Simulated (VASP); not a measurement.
# Be3N2 (P-3m1) in VASP: a series of runs

Be3N2 is run at these levels: PBEsol; tasks: single point.

Program: VASP 6.6.1. These are calculated values, not measurements. Logs are shortened: lines on timing, memory, paths and dates and some standing lists are left out, and cuts for length are marked.

## Step 1: The cell of the first run

The structure is trigonal, space group P-3m1 (No. 164). The conventional cell has a = 2.818 Å, b = 2.818 Å, c = 4.667 Å, α = 90.00°, β = 90.00°, γ = 120.00°. Within 2.7 Å of Be (site symmetry -3m) lie 6 N at 2.01 Å and 6 Be at 2.31 Å. Within 2.2 Å of Be (site symmetry 3m) lie 4 N at 1.69 to 1.85 Å and 3 Be at 2.14 Å. N (site symmetry 3m) has 7 Be at 1.69 to 2.01 Å within 2.2 Å.

## Step 2: Single point, PBEsol

INCAR

```
PREC = Accurate ; ENCUT = 520
EDIFF = 1E-7 ; ISMEAR = 0
SIGMA = 0.02 ; LREAL = False
LASPH = True ; NELM = 100
ALGO = Normal ; ISIF = 2
LWAVE = False ; LCHARG = False
GGA = PS ; NBANDS = 16
```

KPOINTS

```
Automatic mesh
0
Gamma
  12 12 4
```

POSCAR

```
Be3N2
1.0
    2.8177780000      0.0000000000      0.0000000000
   -1.4088890000      2.4402670000      0.0000000000
    0.0000000000      0.0000000000      4.6670220000
Be N
3 2
Direct
    0.0000000000      0.0000000000      0.0000000000
    0.6666666667      0.3333333333      0.6496330000
    0.3333333333      0.6666666667      0.3503670000
    0.3333333333      0.6666666667      0.7470580000
    0.6666666667      0.3333333333      0.2529420000
```

Potentials or basis: VASP PAW PBE potentials, release 64 (Be, N).

On the command line:

```sh
$ cat potpaw_PBE.64/Be/POTCAR potpaw_PBE.64/N/POTCAR > POTCAR
$ mpirun -np 1 vasp_std > vasp.out
```

OUTCAR:

```text
PREC = Accurate
   ENCUT = 520
   EDIFF = 1E-7
   ISMEAR = 0
   LREAL = False
   LASPH = True
   NELM = 100
   ISIF = 2
   GGA = PS

 ion  position               nearest neighbor table
   1  0.000  0.000  0.000-   4 2.01   5 2.01   5 2.01   4 2.01   5 2.01   4 2.01   3 2.31   2 2.31
                             3 2.31   2 2.31   3 2.31   2 2.31
   2  0.667  0.333  0.650-   4 1.69   4 1.69   4 1.69   5 1.85   3 2.14   3 2.14   3 2.14   1 2.31
                             1 2.31   1 2.31
   3  0.333  0.667  0.350-   5 1.69   5 1.69   5 1.69   4 1.85   2 2.14   2 2.14   2 2.14   1 2.31
                             1 2.31   1 2.31
   4  0.333  0.667  0.747-   2 1.69   2 1.69   2 1.69   3 1.85   1 2.01   1 2.01   1 2.01
   5  0.667  0.333  0.253-   3 1.69   3 1.69   3 1.69   2 1.85   1 2.01   1 2.01   1 2.01

  LATTYP: Found a hexagonal cell.
 ALAT       =     2.8177780000
 C/A-ratio  =     1.6562773930

  Lattice vectors:

 A1 = (   2.8177780000,   0.0000000000,   0.0000000000)
 A2 = (  -1.4088890000,   2.4402670000,   0.0000000000)
 A3 = (   0.0000000000,   0.0000000000,   4.6670220000)

Analysis of symmetry for initial positions (statically):
=====================================================================
 Subroutine PRICEL returns:
 Original cell was already a primitive cell.

 Routine SETGRP: Setting up the symmetry group for a
 hexagonal supercell.

 Subroutine GETGRP returns: Found 12 space group operations
 (whereof 12 operations were pure point group operations)
 out of a pool of 24 trial point group operations.

The static configuration has the point symmetry D_3d.

Analysis of symmetry for dynamics (positions and initial velocities):
=====================================================================
 Subroutine PRICEL returns:
 Original cell was already a primitive cell.

 Routine SETGRP: Setting up the symmetry group for a
 hexagonal supercell.

 Subroutine GETGRP returns: Found 12 space group operations
 (whereof 12 operations were pure point group operations)
 out of a pool of 24 trial point group operations.

The dynamic configuration has the point symmetry D_3d.

 Subroutine INISYM returns: Found 12 space group operations
 (whereof 12 operations are pure point group operations),
 and found     1 'primitive' translations

----------------------------------------------------------------------------------------

                                     Primitive cell

  volume of cell :      32.0911

  direct lattice vectors                    reciprocal lattice vectors
     2.817778000  0.000000000  0.000000000     0.354889562  0.204895612  0.000000000
    -1.408889000  2.440267000  0.000000000     0.000000000  0.409791224  0.000000000
     0.000000000  0.000000000  4.667022000     0.000000000  0.000000000  0.214269399

  length of vectors
     2.817778000  2.817777714  4.667022000     0.409791182  0.409791224  0.214269399

  position of ions in fractional coordinates (direct lattice)
     0.000000000  0.000000000  0.000000000
     0.666666667  0.333333333  0.649633000
     0.333333333  0.666666667  0.350367000
     0.333333333  0.666666667  0.747058000
     0.666666667  0.333333333  0.252942000

  ion indices of the primitive-cell ions
   primitive index   ion index
                 1           1
                 2           2
                 3           3
                 4           4
                 5           5

----------------------------------------------------------------------------------------

 KPOINTS: Automatic mesh

Automatic generation of k-mesh.
 Grid dimensions read from file:
 generate k-points for:   12   12    4

 Generating k-lattice:

  Cartesian coordinates                     Fractional coordinates (reciprocal lattice)
     0.029574130  0.017074634  0.000000000     0.083333333  0.000000000  0.000000000
     0.000000000  0.034149269  0.000000000     0.000000000  0.083333333  0.000000000
     0.000000000  0.000000000  0.053567350     0.000000000  0.000000000  0.250000000

  Length of vectors
     0.034149265  0.034149269  0.053567350

  Shift w.r.t. Gamma in fractional coordinates (k-lattice)
     0.000000000  0.000000000  0.000000000

 Subroutine IBZKPT returns following result:
 ===========================================

 Found     69 irreducible k-points:

 Following reciprocal coordinates:
            Coordinates               Weight
  0.000000  0.000000  0.000000      1.000000
  0.083333  0.000000  0.000000      6.000000
  0.166667  0.000000  0.000000      6.000000
  0.250000  0.000000  0.000000      6.000000
  0.333333  0.000000  0.000000      6.000000
  0.416667  0.000000  0.000000      6.000000
[... 16 lines left out ...]
  0.166667  0.000000  0.250000      6.000000
  0.000000  0.166667  0.250000      6.000000
 [... further k-points ...]
   k-points           NKPTS =     69   k-points in BZ     NKDIM =     69   number of bands    NBANDS=     16
   number of dos      NEDOS =    301   number of ions     NIONS =      5
   total plane-waves  NPLWV =  20736
   dimension x,y,z NGX =    24 NGY =   24 NGZ =   36
   dimension x,y,z NGXF=    48 NGYF=   48 NGZF=   72
   ions per type =               3   2
   NGX,Y,Z   is equivalent  to a cutoff of  14.16, 14.16, 12.82 a.u.
   NGXF,Y,Z  is equivalent  to a cutoff of  28.32, 28.32, 25.65 a.u.
 SYSTEM =  unknown system
   PREC   = accura    normal or accurate (medium, high low for compatibility)
   ISTART =      0    job   : 0-new  1-cont  2-samecut
   ICHARG =      2    charge: 1-file 2-atom 10-const
   ISPIN  =      1    spin polarized calculation?
   LNONCOLLINEAR =      F non collinear calculations
   LSORBIT =      F    spin-orbit coupling
   LASPH  =      T    aspherical Exc in radial PAW
   ENCUT  =  520.0 eV  38.22 Ry    6.18 a.u.   5.24  5.24  8.68*2*pi/ulx,y,z
   NELM   =    100;   NELMIN=  2; NELMDL= -5     # of ELM steps
   EDIFF  = 0.1E-06   stopping-criterion for ELM
   LREAL  =      F    real-space projection
   EDIFFG = 0.1E-05   stopping-criterion for IOM
   NSW    =      0    number of steps for IOM
   IBRION =     -1    ionic relax: 0-MD 1-quasi-New 2-CG
   NFREE  =      0    steps in history (QN), initial steepest desc. (CG)
   ISIF   =      2    stress and relaxation
   ISYM   =      2    0-nonsym 1-usesym 2-fastsym
   POTIM  = 0.5000    time-step for ionic-motion
   TEBEG  =    0.0;   TEEND  =   0.0 temperature during run
   PSTRESS=    0.0 pullay stress
   NELECT =      16.0000    total number of electrons
   NUPDOWN=      -1.0000    fix difference up-down
   EMIN   =  10.00;   EMAX   =-10.00  energy-range for DOS
   EFERMI =   0.00;   METHOD = LEGACY
   ISMEAR =     0;   SIGMA  =   0.02  broadening in eV -4-tet -1-fermi 0-gaus
   EFERMI_NEDOS =   21; number of points for ismear=-14 and -15
   IALGO  =     38    algorithm
   IMIX   =      4    mixing-type and parameters
     AMIX     =   0.40;   BMIX     =  1.00
     AMIX_MAG =   1.60;   BMIX_MAG =  1.00
  volume/ion in A,a.u.               =       6.42        43.31
  Fermi-wavevector in a.u.,A,eV,Ry     =   1.298136  2.453121 22.927951  1.685157
  Thomas-Fermi vector in A             =   2.429484
   LORBIT       =      0    0 simple, 1 ext, 2 COOP (PROOUT), +10 PAW based schemes
   GGA     = PS    functional components
   LHFCALC =     F    Hartree Fock is set to
   AEXX    =    0.0000 exact exchange contribution
   IVDW    =     0    specifies the selected vdW correction
   LEPSILON=     F    determine dielectric tensor
   LRPA    =     F    only Hartree local field effects (RPA)
 non-spin polarized calculation
 Gauss-broadening in eV      SIGMA  =   0.02
  energy-cutoff  :      520.00
  volume of cell :       32.09
 maximum number of plane-waves:       881
 NGX is ok and might be reduce to    24
   NGX = 11   NGY = 11   NGZ = 17

 number of electron      15.9999999 magnetization

 Free energy of the ion-electron system (eV)
  ---------------------------------------------------
  ext. energy  EPLUGINS =         0.00000000
  ---------------------------------------------------
  free energy    TOTEN  =       -34.00310272 eV

  energy without entropy =      -34.00310272  energy(sigma->0) =      -34.00310272

 E-fermi :   7.1374     XC(G=0): -11.8804

 val. band max:        6.9844861634   @ k =   0.0833   0.0000   0.0000
 cond. band min:      11.1517453915   @ k =   0.5000   0.0000   0.5000
 fundamental gap:      4.1672592281
 Fermi energy:         7.1373587285

 k-point     1 :       0.0000    0.0000    0.0000
  band No.  band energies     occupation
      1     -10.1082      2.00000
      2      -7.4980      2.00000
      3      -1.3058      2.00000
      4       5.5157      2.00000
      5       5.5157      2.00000
      6       6.6354      2.00000
[... 8 lines left out ...]
     15      18.2054      0.00000
     16      20.1956      0.00000

 k-point     2 :       0.0833    0.0000    0.0000
  band No.  band energies     occupation
      1     -10.0060      2.00000
      2      -7.4248      2.00000
      3      -1.1935      2.00000
      4       4.8803      2.00000
      5       5.2378      2.00000
      6       6.2286      2.00000
[... 8 lines left out ...]
     15      18.3487      0.00000
     16      19.6153      0.00000

 k-point     3 :       0.1667    0.0000    0.0000
  band No.  band energies     occupation
      1      -9.7046      2.00000
      2      -7.2211      2.00000
      3      -0.8628      2.00000
      4       3.5360      2.00000
      5       4.6325      2.00000
      6       5.1825      2.00000
[... 8 lines left out ...]
     15      18.5779      0.00000
     16      18.8351      0.00000

 k-point     4 :       0.2500    0.0000    0.0000
  band No.  band energies     occupation
      1      -9.2230      2.00000
      2      -6.9404      2.00000
      3      -0.3404      2.00000
      4       2.0640      2.00000
      5       3.8729      2.00000
      6       3.9866      2.00000
[... 8 lines left out ...]
     15      19.2969      0.00000
     16      19.5189      0.00000

 k-point     5 :       0.3333    0.0000    0.0000
  band No.  band energies     occupation
      1      -8.6045      2.00000
      2      -6.6948      2.00000
      3       0.2707      2.00000
      4       0.8417      2.00000
      5       2.6359      2.00000
      6       3.4543      2.00000
[... 8 lines left out ...]
     15      20.0500      0.00000
     16      20.5676      0.00000

 k-point     6 :       0.4167    0.0000    0.0000
  band No.  band energies     occupation
      1      -7.9529      2.00000
      2      -6.6430      2.00000
      3       0.0515      2.00000
      4       0.6740      2.00000
      5       1.9913      2.00000
      6       3.1116      2.00000
[... 8 lines left out ...]
     15      20.0574      0.00000
     16      21.5979      0.00000
[... 267 lines left out ...]
 k-point    21 :       0.0833    0.0000    0.2500
  band No.  band energies     occupation
      1      -9.7502      2.00000
      2      -8.0067      2.00000
      3      -0.0842      2.00000
      4       4.7804      2.00000
      5       5.4482      2.00000
      6       5.6598      2.00000
[... 8 lines left out ...]
     15      18.3538      0.00000
     16      20.0855      0.00000

 k-point    22 :       0.0000    0.0833    0.2500
  band No.  band energies     occupation
      1      -9.7509      2.00000
      2      -8.0052      2.00000
      3      -0.0870      2.00000
      4       4.8548      2.00000
      5       5.3151      2.00000
      6       5.5554      2.00000
[... 8 lines left out ...]
     15      18.3308      0.00000
     16      20.1983      0.00000

 k-point    23 :       0.1667    0.0000    0.2500
  band No.  band energies     occupation
      1      -9.4524      2.00000
      2      -7.7761      2.00000
      3       0.1861      2.00000
      4       3.6403      2.00000
      5       4.7989      2.00000
      6       4.9019      2.00000
[... 8 lines left out ...]
     15      19.4326      0.00000
     16      19.5702      0.00000

 k-point    24 :       0.0000    0.1667    0.2500
  band No.  band energies     occupation
      1      -9.4583      2.00000
      2      -7.7643      2.00000
      3       0.1599      2.00000
      4       3.6750      2.00000
      5       4.5522      2.00000
      6       4.7601      2.00000
[... 8 lines left out ...]
     15      18.8572      0.00000
     16      19.7547      0.00000

 [... further k-points ...]
[... 5 lines left out ...]
  --------------------------------------------------------------------------------------
  -------------------------------------------------------------------------------------
  Total       -0.5319316     -0.5319315     -0.6276953     -0.0000000      0.0000000     -0.0000000
  in kB      -26.5572089    -26.5572017    -31.3383057     -0.0000000      0.0000000     -0.0000000
  external PRESSURE =     -28.1509054 kB  Pullay stress =       0.0000000 kB

 VOLUME and BASIS-vectors are now :
 -----------------------------------------------------------------------------
  energy-cutoff  :      520.00
  volume of cell :       32.09
      direct lattice vectors                 reciprocal lattice vectors
     2.817778000  0.000000000  0.000000000     0.354889562  0.204895612  0.000000000
    -1.408889000  2.440267000  0.000000000     0.000000000  0.409791224  0.000000000
     0.000000000  0.000000000  4.667022000     0.000000000  0.000000000  0.214269399

 POSITION                                       TOTAL-FORCE (eV/Angst)
 -----------------------------------------------------------------------------------
      0.00000      0.00000      0.00000        -0.000000      0.000000      0.000000
      1.40889      0.81342      3.03185        -0.000000      0.000000     -0.020550
     -0.00000      1.62684      1.63517        -0.000000     -0.000000      0.020550
     -0.00000      1.62684      3.48654         0.000000     -0.000000      0.039738
      1.40889      0.81342      1.18049         0.000000      0.000000     -0.039738
 -----------------------------------------------------------------------------------
    total drift:                                0.000000     -0.000000     -0.000000

  FREE ENERGIE OF THE ION-ELECTRON SYSTEM (eV)
  ---------------------------------------------------
  free  energy   TOTEN  =       -34.0031027154 eV

  energy  without entropy=      -34.0031027154  energy(sigma->0) =      -34.00310272
```

It took 52 s on 1 thread of Intel Xeon 8259CL, shared host; peak memory 0.16 GiB.

What came out:

* Free energy: -34.0031 eV
* Pressure: -2.8 GPa
* Largest force: 0.040 eV/Å
* Band gap on the k mesh: 4.17 eV (least direct gap 6.00 eV)

Forces in eV/Å, atoms in the order of the input:
```
Be   0.000  0.000  0.000
Be   0.000  0.000 -0.021
Be   0.000  0.000  0.021
N    0.000  0.000  0.040
N    0.000  0.000 -0.040
```

Levels at points of the mesh, in eV from the valence-band top:
```csv
k point,band 5,band 6,band 7,band 8,band 9,band 10,band 11,band 12
"(0.00, 0.00, 0.00)",-1.47,-0.35,-0.35,-0.05,6.32,7.09,8.29,8.29
"(0.50, 0.00, 0.00)",-4.88,-3.99,-2.63,-1.55,5.74,7.36,7.99,8.72
"(0.00, 0.00, 0.50)",-1.24,-1.24,-0.55,-0.55,6.57,7.90,7.90,8.83
"(0.50, 0.00, 0.50)",-3.17,-2.74,-2.44,-2.37,4.17,6.98,7.64,8.84
```

Caveat: the PAW data sets were made with another functional, which shifts forces and pressure a little. A k mesh can miss the band edges.

## Step 3: Single point, PBEsol

This run uses another cell than the first one, of 6.55 Å³/atom.

INCAR

```
SYSTEM = Be3N2
ALGO = Normal
EDIFF = 1E-6
ENCUT = 520
GGA = PS
ISIF = 2
ISMEAR = 0
LASPH = .True.
LCHARG = .True.
LELF = .True.
LREAL = .False.
LVHAR = .True.
LWAVE = .False.
NBANDS = 16
NELM = 60
PREC = Accurate
SIGMA = 0.02
```

KPOINTS

```
k-points
0
Gamma
  12 12 4
  0 0 0
```

POSCAR, as its differences from that of step 2:

```diff
@@ -2,4 +2,4 @@
 1.0
-    2.8177780000      0.0000000000      0.0000000000
-   -1.4088890000      2.4402670000      0.0000000000
+    2.8459557800      0.0000000000      0.0000000000
+   -1.4229778900      2.4646696700      0.0000000000
     0.0000000000      0.0000000000      4.6670220000
```

Potentials or basis: VASP PAW PBE potentials, release 64 (Be, N).

On the command line:

```sh
$ cat potpaw_PBE.64/Be/POTCAR potpaw_PBE.64/N/POTCAR > POTCAR
$ mpirun -np 1 vasp_std > vasp.out
```

It took 54 s on 1 thread of Intel Xeon 8259CL, shared host; peak memory 0.16 GiB.

Results (log left out):

```
Free energy            : -33.9802 eV
Pressure               : -7.4 GPa
Largest force          : 0.045 eV/Å
Band gap on the k mesh : 4.11 eV (least direct gap 5.92 eV)
```

Forces in eV/Å, atoms in the order of the input:
```
Be   0.000  0.000  0.000
Be   0.000  0.000 -0.017
Be   0.000  0.000  0.017
N    0.000  0.000 -0.045
N    0.000  0.000  0.045
```

Stress tensor (GPa, compression positive):
```
-8.87  0.00  0.00
 0.00 -8.87  0.00
 0.00  0.00 -4.47
```

Levels at points of the mesh, in eV from the valence-band top:
| k point | band 6 | band 7 | band 8 | band 9 | band 10 | band 11 |
| --- | --- | --- | --- | --- | --- | --- |
| (0.00, 0.00, 0.00) | -0.42 | -0.42 | -0.04 | 6.06 | 6.75 | 8.06 |
| (0.50, 0.00, 0.00) | -4.03 | -2.62 | -1.57 | 5.64 | 7.13 | 7.75 |
| (0.00, 0.00, 0.50) | -1.33 | -0.63 | -0.63 | 6.23 | 7.66 | 7.66 |
| (0.50, 0.00, 0.50) | -2.77 | -2.41 | -2.34 | 4.11 | 6.94 | 7.35 |

Caveat: the cell stands under tension; the PAW data sets were made with another functional, which shifts forces and pressure a little.

(Continued in part 2 of 2.)
